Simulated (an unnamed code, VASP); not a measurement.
# Co2CuS4 (Carrollite): VASP beside the unnamed code

Wanted: the spread between two codes on one cell, functional and k mesh. The cell is taken from a series of runs on this material, whose earlier steps may have relaxed, scaled, displaced or heated it; both programs get it as it stands.

Main program and level: unnamed code; plane waves, with VASP 6.6.1 beside it; PBE.

**1. The structure**

Symmetry: Fd-3m, No. 227, cubic system. Conventional cell: a = 9.478 Å, b = 9.478 Å, c = 9.478 Å, α = 90.00°, β = 90.00°, γ = 90.00°. Nearest to Co lie 6 S at 2.25 Å. Cu has 4 S at 2.27 Å nearest. S has 3 Co at 2.25 Å and 1 Cu at 2.27 Å nearest. Farther neighbours and most contacts between anions are not listed.

**2. VASP: relaxation of cell and atoms, PBE**

The relaxed volume is the usual yardstick between codes: in a stiff, nearly cubic crystal its relative difference is about their pressure difference at one cell divided by the bulk modulus.

Lines of VASP's logs that name or quote its potential files are left out.

Input file INCAR:

```
SYSTEM = Co2CuS4
PREC = Accurate
ENCUT = 600
EDIFF = 1E-07
NELM = 200
ISMEAR = -1
SIGMA = 0.05
LREAL = .FALSE.
ALGO = Normal
GGA = PE
NBANDS = 74
ISPIN = 2
MAGMOM = -0 -0 -0 -0 -0 -0 -0 -0 -0 -0 -0 -0 -0 -0
LASPH = .TRUE.
LMAXMIX = 4
LORBIT = 11
LWAVE = .FALSE.
LCHARG = .FALSE.
ISIF = 3
IBRION = 2
NSW = 80
EDIFFG = -0.005
GGA_COMPAT = .FALSE.
NELMIN = 4
KPAR = 4
```

Input file POSCAR:

```
Co2CuS4
1.0
    0.0000000000      4.7390000000      4.7390000000
    4.7390000000      0.0000000000      4.7390000000
    4.7390000000      4.7390000000      0.0000000000
Co Cu S
4 2 8
Direct
    0.1250000000      0.1250000000      0.1250000000
    0.6250000000      0.1250000000      0.1250000000
    0.1250000000      0.1250000000      0.6250000000
    0.1250000000      0.6250000000      0.1250000000
    0.7500000000      0.7500000000      0.7500000000
    0.5000000000      0.5000000000      0.5000000000
    0.8880000000      0.8880000000      0.8880000000
    0.9140000000      0.3620000000      0.3620000000
    0.8880000000      0.8880000000      0.3360000000
    0.3620000000      0.9140000000      0.3620000000
    0.3360000000      0.8880000000      0.8880000000
    0.3620000000      0.3620000000      0.3620000000
    0.8880000000      0.3360000000      0.8880000000
    0.3620000000      0.3620000000      0.9140000000
```

Input file KPOINTS:

```
Automatic mesh
0
Gamma
5 5 5
0 0 0
```

PAW data sets: Co, Cu and S (PBE family, release 64).

Run with:

```bash
$ mpirun -np 4 vasp_std
```

Numbers of over 12 decimals in the logs are rounded to 6 here.

Output:

```text
[banner, memory and clock lines left out]
running    4 mpi-ranks, on    1 nodes
 distrk:  each k-point on    1 cores,    4 groups
 distr:  one band on    1 cores,    1 groups

 POSCAR found type information on POSCAR CoCuS
 POSCAR found :  3 types and      14 ions
 LDA part: xc-table for (Slater+PW92), standard interpolation
 POSCAR, INCAR and KPOINTS ok, starting setup
 FFT: planning ... GRIDC
 FFT: planning ... GRID_SOFT
 FFT: planning ... GRID
 WAVECAR not read
 entering main loop
       N       E                     dE             d eps       ncg     rms          rms(c)
DAV:   1     0.107135023143E+04    0.10714E+04   -0.48297E+04  2960   0.183E+03
DAV:   2     0.957114655773E+02   -0.97564E+03   -0.92270E+03  2960   0.428E+02
DAV:   3    -0.678199271795E+02   -0.16353E+03   -0.14879E+03  3288   0.180E+02
DAV:   4    -0.850966689369E+02   -0.17277E+02   -0.16809E+02  4376   0.587E+01
DAV:   5    -0.856983637681E+02   -0.60169E+00   -0.59954E+00  4256   0.128E+01    0.370E+01
DAV:   6    -0.994115553042E+02   -0.13713E+02   -0.16854E+02  4728   0.174E+02    0.447E+01
DAV:   7    -0.767940413298E+02    0.22618E+02   -0.59234E+01  3676   0.119E+02    0.189E+01
DAV:   8    -0.743619618886E+02    0.24321E+01   -0.15412E+01  4504   0.862E+01    0.965E+00
DAV:   9    -0.746783086761E+02   -0.31635E+00   -0.73721E+00  5024   0.255E+01    0.389E+00
DAV:  10    -0.746030234536E+02    0.75285E-01   -0.38710E-01  4160   0.669E+00    0.145E+00
DAV:  11    -0.746023445331E+02    0.67892E-03   -0.11998E-01  4462   0.819E+00    0.930E-01
DAV:  12    -0.745955844301E+02    0.67601E-02   -0.44307E-02  5016   0.411E+00    0.206E-01
DAV:  13    -0.745957345499E+02   -0.15012E-03   -0.32831E-03  4374   0.430E-01    0.194E-01
DAV:  14    -0.745957204597E+02    0.14090E-04   -0.46090E-04  4336   0.112E-01    0.171E-01
DAV:  15    -0.745955204945E+02    0.19997E-03   -0.22449E-04  4472   0.444E-01    0.748E-02
DAV:  16    -0.745955150173E+02    0.54772E-05   -0.20889E-04  5406   0.160E-01    0.111E-02
DAV:  17    -0.745955168080E+02   -0.17906E-05   -0.18983E-05  5232   0.306E-02    0.700E-03
DAV:  18    -0.745955171499E+02   -0.34194E-06   -0.13977E-06  4244   0.160E-02    0.435E-03
DAV:  19    -0.745955175052E+02   -0.35535E-06   -0.55118E-07  3880   0.932E-03    0.154E-03
DAV:  20    -0.745955176306E+02   -0.12537E-06   -0.13282E-07  2326   0.389E-03    0.692E-04
DAV:  21    -0.745955176432E+02   -0.12533E-07   -0.62888E-08  2064   0.200E-03
   1 F= -.74595518E+02 E0= -.74555908E+02  d E =-.745955E+02  mag=    -0.0000
 curvature:   0.00 expect dE= 0.000E+00 dE for cont linesearch  0.000E+00
 trial: gam= 0.00000 g(F)=  0.340E-05 g(S)=  0.157E-03 ort = 0.000E+00 (trialstep = 0.100E+01)
 search vector abs. value=  0.160E-03
 bond charge predicted
       N       E                     dE             d eps       ncg     rms          rms(c)
DAV:   1    -0.745974198505E+02   -0.19022E-02   -0.27269E-02  3710   0.183E+00    0.381E-01
DAV:   2    -0.745992714123E+02   -0.18516E-02   -0.19532E-02  3614   0.230E+00    0.510E-01
DAV:   3    -0.745962733681E+02    0.29980E-02   -0.80414E-03  3466   0.139E+00    0.247E-01
DAV:   4    -0.745956172954E+02    0.65607E-03   -0.18162E-03  4208   0.116E+00    0.797E-02
DAV:   5    -0.745955469884E+02    0.70307E-04   -0.44960E-04  4376   0.172E-01    0.430E-02
DAV:   6    -0.745955381247E+02    0.88638E-05   -0.18651E-05  5024   0.480E-02    0.326E-02
DAV:   7    -0.745955350272E+02    0.30974E-05   -0.48307E-06  4616   0.136E-02    0.251E-02
DAV:   8    -0.745955306649E+02    0.43623E-05   -0.28817E-06  4712   0.317E-02    0.101E-02
DAV:   9    -0.745955291585E+02    0.15064E-05   -0.17621E-06  4462   0.874E-03    0.317E-03
DAV:  10    -0.745955291248E+02    0.33626E-07   -0.35618E-07  2256   0.309E-03
   2 F= -.74595529E+02 E0= -.74555873E+02  d E =-.114817E-04  mag=     0.0000
 trial-energy change:   -0.000011  1 .order   -0.000025   -0.000160    0.000110
 step:   0.5174(harm=  0.5929)  dis= 0.00004  next Energy=   -74.595557 (dE=-0.395E-04)
 bond charge predicted
       N       E                     dE             d eps       ncg     rms          rms(c)
DAV:   1    -0.745959875537E+02   -0.45840E-03   -0.63406E-03  3724   0.884E-01    0.184E-01
DAV:   2    -0.745964185083E+02   -0.43095E-03   -0.45213E-03  3612   0.110E+00    0.245E-01
DAV:   3    -0.745957212662E+02    0.69724E-03   -0.18677E-03  3464   0.673E-01    0.118E-01
DAV:   4    -0.745955715868E+02    0.14968E-03   -0.41263E-04  4238   0.554E-01    0.383E-02
DAV:   5    -0.745955588717E+02    0.12715E-04   -0.10576E-04  4400   0.820E-02    0.206E-02
DAV:   6    -0.745955577052E+02    0.11665E-05   -0.41580E-06  4976   0.221E-02    0.159E-02
DAV:   7    -0.745955578344E+02   -0.12926E-06   -0.10109E-06  4376   0.627E-03    0.124E-02
DAV:   8    -0.745955578495E+02   -0.15018E-07   -0.55699E-07  2798   0.159E-02
   3 F= -.74595558E+02 E0= -.74555923E+02  d E =-.402063E-04  mag=     0.0000
 curvature:  -0.29 expect dE=-0.435E-06 dE for cont linesearch -0.179E-06
 trial: gam= 0.00000 g(F)=  0.110E-05 g(S)=  0.417E-06 ort =-0.100E-04 (trialstep = 0.903E+00)
 search vector abs. value=  0.152E-05
 reached required accuracy - stopping structural energy minimisation
```

From OUTCAR (step 2):

```text
ion  position               nearest neighbor table
   1  0.125  0.125  0.125-   8 2.25   9 2.25  10 2.25  11 2.25  13 2.25  14 2.25
   2  0.625  0.125  0.125-   9 2.25  10 2.25  13 2.25  14 2.25   7 2.25  12 2.25
   3  0.125  0.125  0.625-   8 2.25  10 2.25  11 2.25  13 2.25  12 2.25   7 2.25
   4  0.125  0.625  0.125-   8 2.25   9 2.25  11 2.25  14 2.25  12 2.25   7 2.25
   5  0.750  0.750  0.750-   7 2.27   9 2.27  11 2.27  13 2.27
   6  0.500  0.500  0.500-  12 2.27  10 2.27   8 2.27  14 2.27
   7  0.888  0.888  0.888-   2 2.25   3 2.25   4 2.25   5 2.27
   8  0.914  0.362  0.362-   3 2.25   4 2.25   1 2.25   6 2.27
   9  0.888  0.888  0.336-   2 2.25   4 2.25   1 2.25   5 2.27
  10  0.362  0.914  0.362-   2 2.25   3 2.25   1 2.25   6 2.27
  11  0.336  0.888  0.888-   3 2.25   4 2.25   1 2.25   5 2.27
  12  0.362  0.362  0.362-   2 2.25   3 2.25   4 2.25   6 2.27
  13  0.888  0.336  0.888-   2 2.25   3 2.25   1 2.25   5 2.27
  14  0.362  0.362  0.914-   2 2.25   4 2.25   1 2.25   6 2.27

  LATTYP: Found a face centered cubic cell.
 ALAT       =     9.4780000000

 Subroutine GETGRP returns: Found 48 space group operations
 (whereof 24 operations were pure point group operations)

The static configuration has the point symmetry T_d .
 The point group associated with its full space group is O_h .

 Found     10 irreducible k-points:

   k-points           NKPTS =     10   k-points in BZ     NKDIM =     10   number of bands    NBANDS=     74

   dimension x,y,z NGX =    54 NGY =   54 NGZ =   54
   dimension x,y,z NGXF=   108 NGYF=  108 NGZF=  108

   ENCUT  =  600.0 eV  44.10 Ry    6.64 a.u.  13.39 13.39 13.39*2*pi/ulx,y,z

   NELECT =     106.0000    total number of electrons

 k-points in reciprocal lattice and weights: Automatic mesh
   0.00000000  0.00000000  0.00000000       0.008
   0.20000000  0.00000000  0.00000000       0.064
   0.40000000  0.00000000  0.00000000       0.064
   0.20000000  0.20000000  0.00000000       0.048
   0.40000000  0.20000000  0.00000000       0.192
  -0.40000000  0.20000000  0.00000000       0.192
  -0.20000000  0.20000000  0.00000000       0.096
   0.40000000  0.40000000  0.00000000       0.048
  -0.40000000  0.40000000  0.00000000       0.096
  -0.40000000  0.40000000  0.20000000       0.192

 average (electrostatic) potential at core
       1 -81.7276       2 -81.7276       3 -81.7276       4 -81.7276       5 -64.5311
       6 -64.5311       7 -85.2826       8 -85.2826       9 -85.2826      10 -85.2826
      11 -85.2826      12 -85.2826      13 -85.2826      14 -85.2826

 E-fermi :   6.7550

 spin component 1
 k-point     1 :       0.0000    0.0000    0.0000
  band No.  band energies     occupation
    ...
     47       5.7357      1.00000
     48       5.7357      1.00000
     49       5.8599      1.00000
     50       5.8599      1.00000
     51       5.8599      1.00000
     52       7.0081      0.00629
     53       7.0081      0.00629
     54       7.0081      0.00629
     55       8.8546      0.00000
     56       8.8546      0.00000
    ...

 k-point     2 :       0.2000    0.0000    0.0000
  band No.  band energies     occupation
    ...
     48       5.8016      1.00000
     49       5.8680      1.00000
     50       5.8680      1.00000
     51       5.9340      1.00000
     52       6.6641      0.86021
     53       6.9673      0.01411
     54       6.9673      0.01410
     55       8.4371      0.00000
     56       8.5278      0.00000
     57       8.5278      0.00000
    ...

 k-point     3 :       0.4000    0.0000    0.0000
  band No.  band energies     occupation
    ...
     50       6.1359      1.00000
     51       6.1359      1.00000
     52       6.3651      0.99959
     53       6.6666      0.85427
     54       6.6666      0.85426
     55       7.8934      0.00000
     56       8.1241      0.00000
     57       8.1241      0.00000
     58       8.3306      0.00000
     59       8.3306      0.00000
    ...

 k-point     4 :       0.2000    0.2000    0.0000
  band No.  band energies     occupation
    ...
     48       5.7628      1.00000
     49       5.8837      1.00000
     50       5.9750      1.00000
     51       5.9750      1.00000
     52       6.4495      0.99778
     53       6.9720      0.01287
     54       6.9720      0.01287
     55       8.1889      0.00000
     56       8.3631      0.00000
     57       8.3631      0.00000
    ...

 k-point     5 :       0.4000    0.2000    0.0000
  band No.  band energies     occupation
    ...
     48       5.9790      1.00000
     49       6.0110      1.00000
     50       6.0890      1.00000
     51       6.1168      1.00000
     52       6.2113      0.99998
     53       6.7935      0.31621
     54       6.8514      0.12692
     55       7.7625      0.00000
     56       7.9454      0.00000
     57       7.9733      0.00000
    ...

 k-point     6 :      -0.4000    0.2000    0.0000
  band No.  band energies     occupation
    ...
     49       6.0407      1.00000
     50       6.2056      0.99998
     51       6.2787      0.99993
     52       6.2862      0.99992
     53       6.4617      0.99717
     54       6.7610      0.47012
     55       7.8147      0.00000
     56       7.9451      0.00000
     57       7.9834      0.00000
     58       8.0333      0.00000
    ...

  Total       -0.0063517     -0.0063517     -0.0063517      0.0000000      0.0000000     -0.0000000
  in kB       -0.0477777     -0.0477777     -0.0477777      0.0000000      0.0000000     -0.0000000
  external PRESSURE =      -0.0477777 kB  Pullay stress =       0.0000000 kB

  energy-cutoff  :      600.00
  volume of cell :      213.00
      direct lattice vectors                 reciprocal lattice vectors
    -0.000000000  4.740040143  4.740040143    -0.105484339  0.105484339  0.105484339
     4.740040143 -0.000000000  4.740040143     0.105484339 -0.105484339  0.105484339
     4.740040143  4.740040143  0.000000000     0.105484339  0.105484339 -0.105484339

 POSITION                                       TOTAL-FORCE (eV/Angst)
 -----------------------------------------------------------------------------------
      1.18501      1.18501      1.18501        -0.000000     -0.000000     -0.000000
      1.18501      3.55503      3.55503        -0.000000     -0.000000     -0.000000
      3.55503      3.55503      1.18501        -0.000000     -0.000000     -0.000000
      3.55503      1.18501      3.55503        -0.000000     -0.000000     -0.000000
      7.11006      7.11006      7.11006        -0.000000     -0.000000     -0.000000
      4.74004      4.74004      4.74004        -0.000000     -0.000000     -0.000000
      8.41827      8.41827      8.41827         0.000975      0.000975      0.000975
      3.43183      6.04825      6.04825        -0.000975      0.000975      0.000975
      5.80185      5.80185      8.41827        -0.000975     -0.000975      0.000975
      6.04825      3.43183      6.04825         0.000975     -0.000975      0.000975
      8.41827      5.80185      5.80185         0.000975     -0.000975     -0.000975
      3.43183      3.43183      3.43183        -0.000975     -0.000975     -0.000975
      5.80185      8.41827      5.80185        -0.000975      0.000975     -0.000975
      6.04825      6.04825      3.43183         0.000975      0.000975     -0.000975
 -----------------------------------------------------------------------------------
    total drift:                                0.000000      0.000000      0.000000

  FREE ENERGIE OF THE ION-ELECTRON SYSTEM (eV)
  ---------------------------------------------------
  free  energy   TOTEN  =       -74.5955578495 eV

  energy  without entropy=      -74.5162880653  energy(sigma->0) =      -74.55592296

 reached required accuracy - stopping structural energy minimisation

 total charge
# of ion       s       p       d       tot
------------------------------------------
    1        0.444   0.604   7.393   8.441
    2        0.444   0.604   7.393   8.441
    3        0.444   0.604   7.393   8.441
    4        0.444   0.604   7.393   8.441
    5        0.414   0.419   9.165   9.998
    6        0.414   0.419   9.165   9.998
    7        1.340   2.331   0.000   3.670
    8        1.340   2.331   0.000   3.670
    9        1.340   2.331   0.000   3.670
   10        1.340   2.331   0.000   3.670
   11        1.340   2.331   0.000   3.670
   12        1.340   2.331   0.000   3.670
   13        1.340   2.331   0.000   3.670
   14        1.340   2.331   0.000   3.670
--------------------------------------------------
tot         13.322  21.899  47.902  83.123

 magnetization (x)
# of ion       s       p       d       tot
------------------------------------------
    1       -0.000   0.000  -0.000  -0.000
    2       -0.000   0.000  -0.000  -0.000
    3       -0.000   0.000  -0.000  -0.000
    4       -0.000   0.000  -0.000  -0.000
    5       -0.000   0.000   0.000   0.000
    6       -0.000   0.000   0.000   0.000
    7       -0.000  -0.000   0.000  -0.000
    8       -0.000  -0.000   0.000  -0.000
    9       -0.000  -0.000   0.000  -0.000
   10       -0.000  -0.000   0.000  -0.000
   11       -0.000  -0.000   0.000  -0.000
   12       -0.000  -0.000   0.000  -0.000
   13       -0.000  -0.000   0.000  -0.000
   14       -0.000  -0.000   0.000  -0.000
--------------------------------------------------
tot         -0.000   0.000  -0.000  -0.000

[... 1 further part left out ...]
```

CONTCAR:

```
Co2CuS4
   1.00000000000000
    -0.0000000000000000    4.7400401434281028    4.7400401434281028
     4.7400401434281028   -0.0000000000000000    4.7400401434281028
     4.7400401434281028    4.7400401434281028    0.0000000000000000
  Co              Cu              S
     4     2     8
Direct
     0.1250000000000000    0.1250000000000000    0.1250000000000000
     0.6250000000000000    0.1250000000000000    0.1250000000000000
     0.1250000000000000    0.1250000000000000    0.6250000000000000
     0.1250000000000000    0.6250000000000000    0.1250000000000000
     0.7500000000000000    0.7500000000000000    0.7500000000000000
     0.5000000000000000    0.5000000000000000    0.5000000000000000
     0.8879954858385953    0.8879954858385953    0.8879954858385953
     0.9139864575157929    0.3620045141614047    0.3620045141614047
     0.8879954858385953    0.8879954858385953    0.3360135424842071
     0.3620045141614047    0.9139864575157929    0.3620045141614047
     0.3360135424842071    0.8879954858385953    0.8879954858385953
     0.3620045141614047    0.3620045141614047    0.3620045141614047
     0.8879954858385953    0.3360135424842071    0.8879954858385953
     0.3620045141614047    0.3620045141614047    0.9139864575157929
```

This run allows spin, but its moments start at zero, where symmetry between the spins tends to hold them, although Co and Cu can carry a moment. The run keeps the 48 symmetry operations of its start, so it cannot find a distortion of lower symmetry.

(Continued in part 2 of 2.)

[Lines on the potential files, build, host, timing and source positions are cut from VASP's logs without a mark.]

[Logs are printed without paths, hosts, clocks, repeated set-up lines and the standing remarks that a program may print on its own settings, such as how far it seeks lower states.]

[Hosts, paths, dates, database ids (printed as entryN), source tags and the programs' standing remarks are cut or masked in the printed files.]

[VASP runs that did not converge can be left out without a line of their own.]
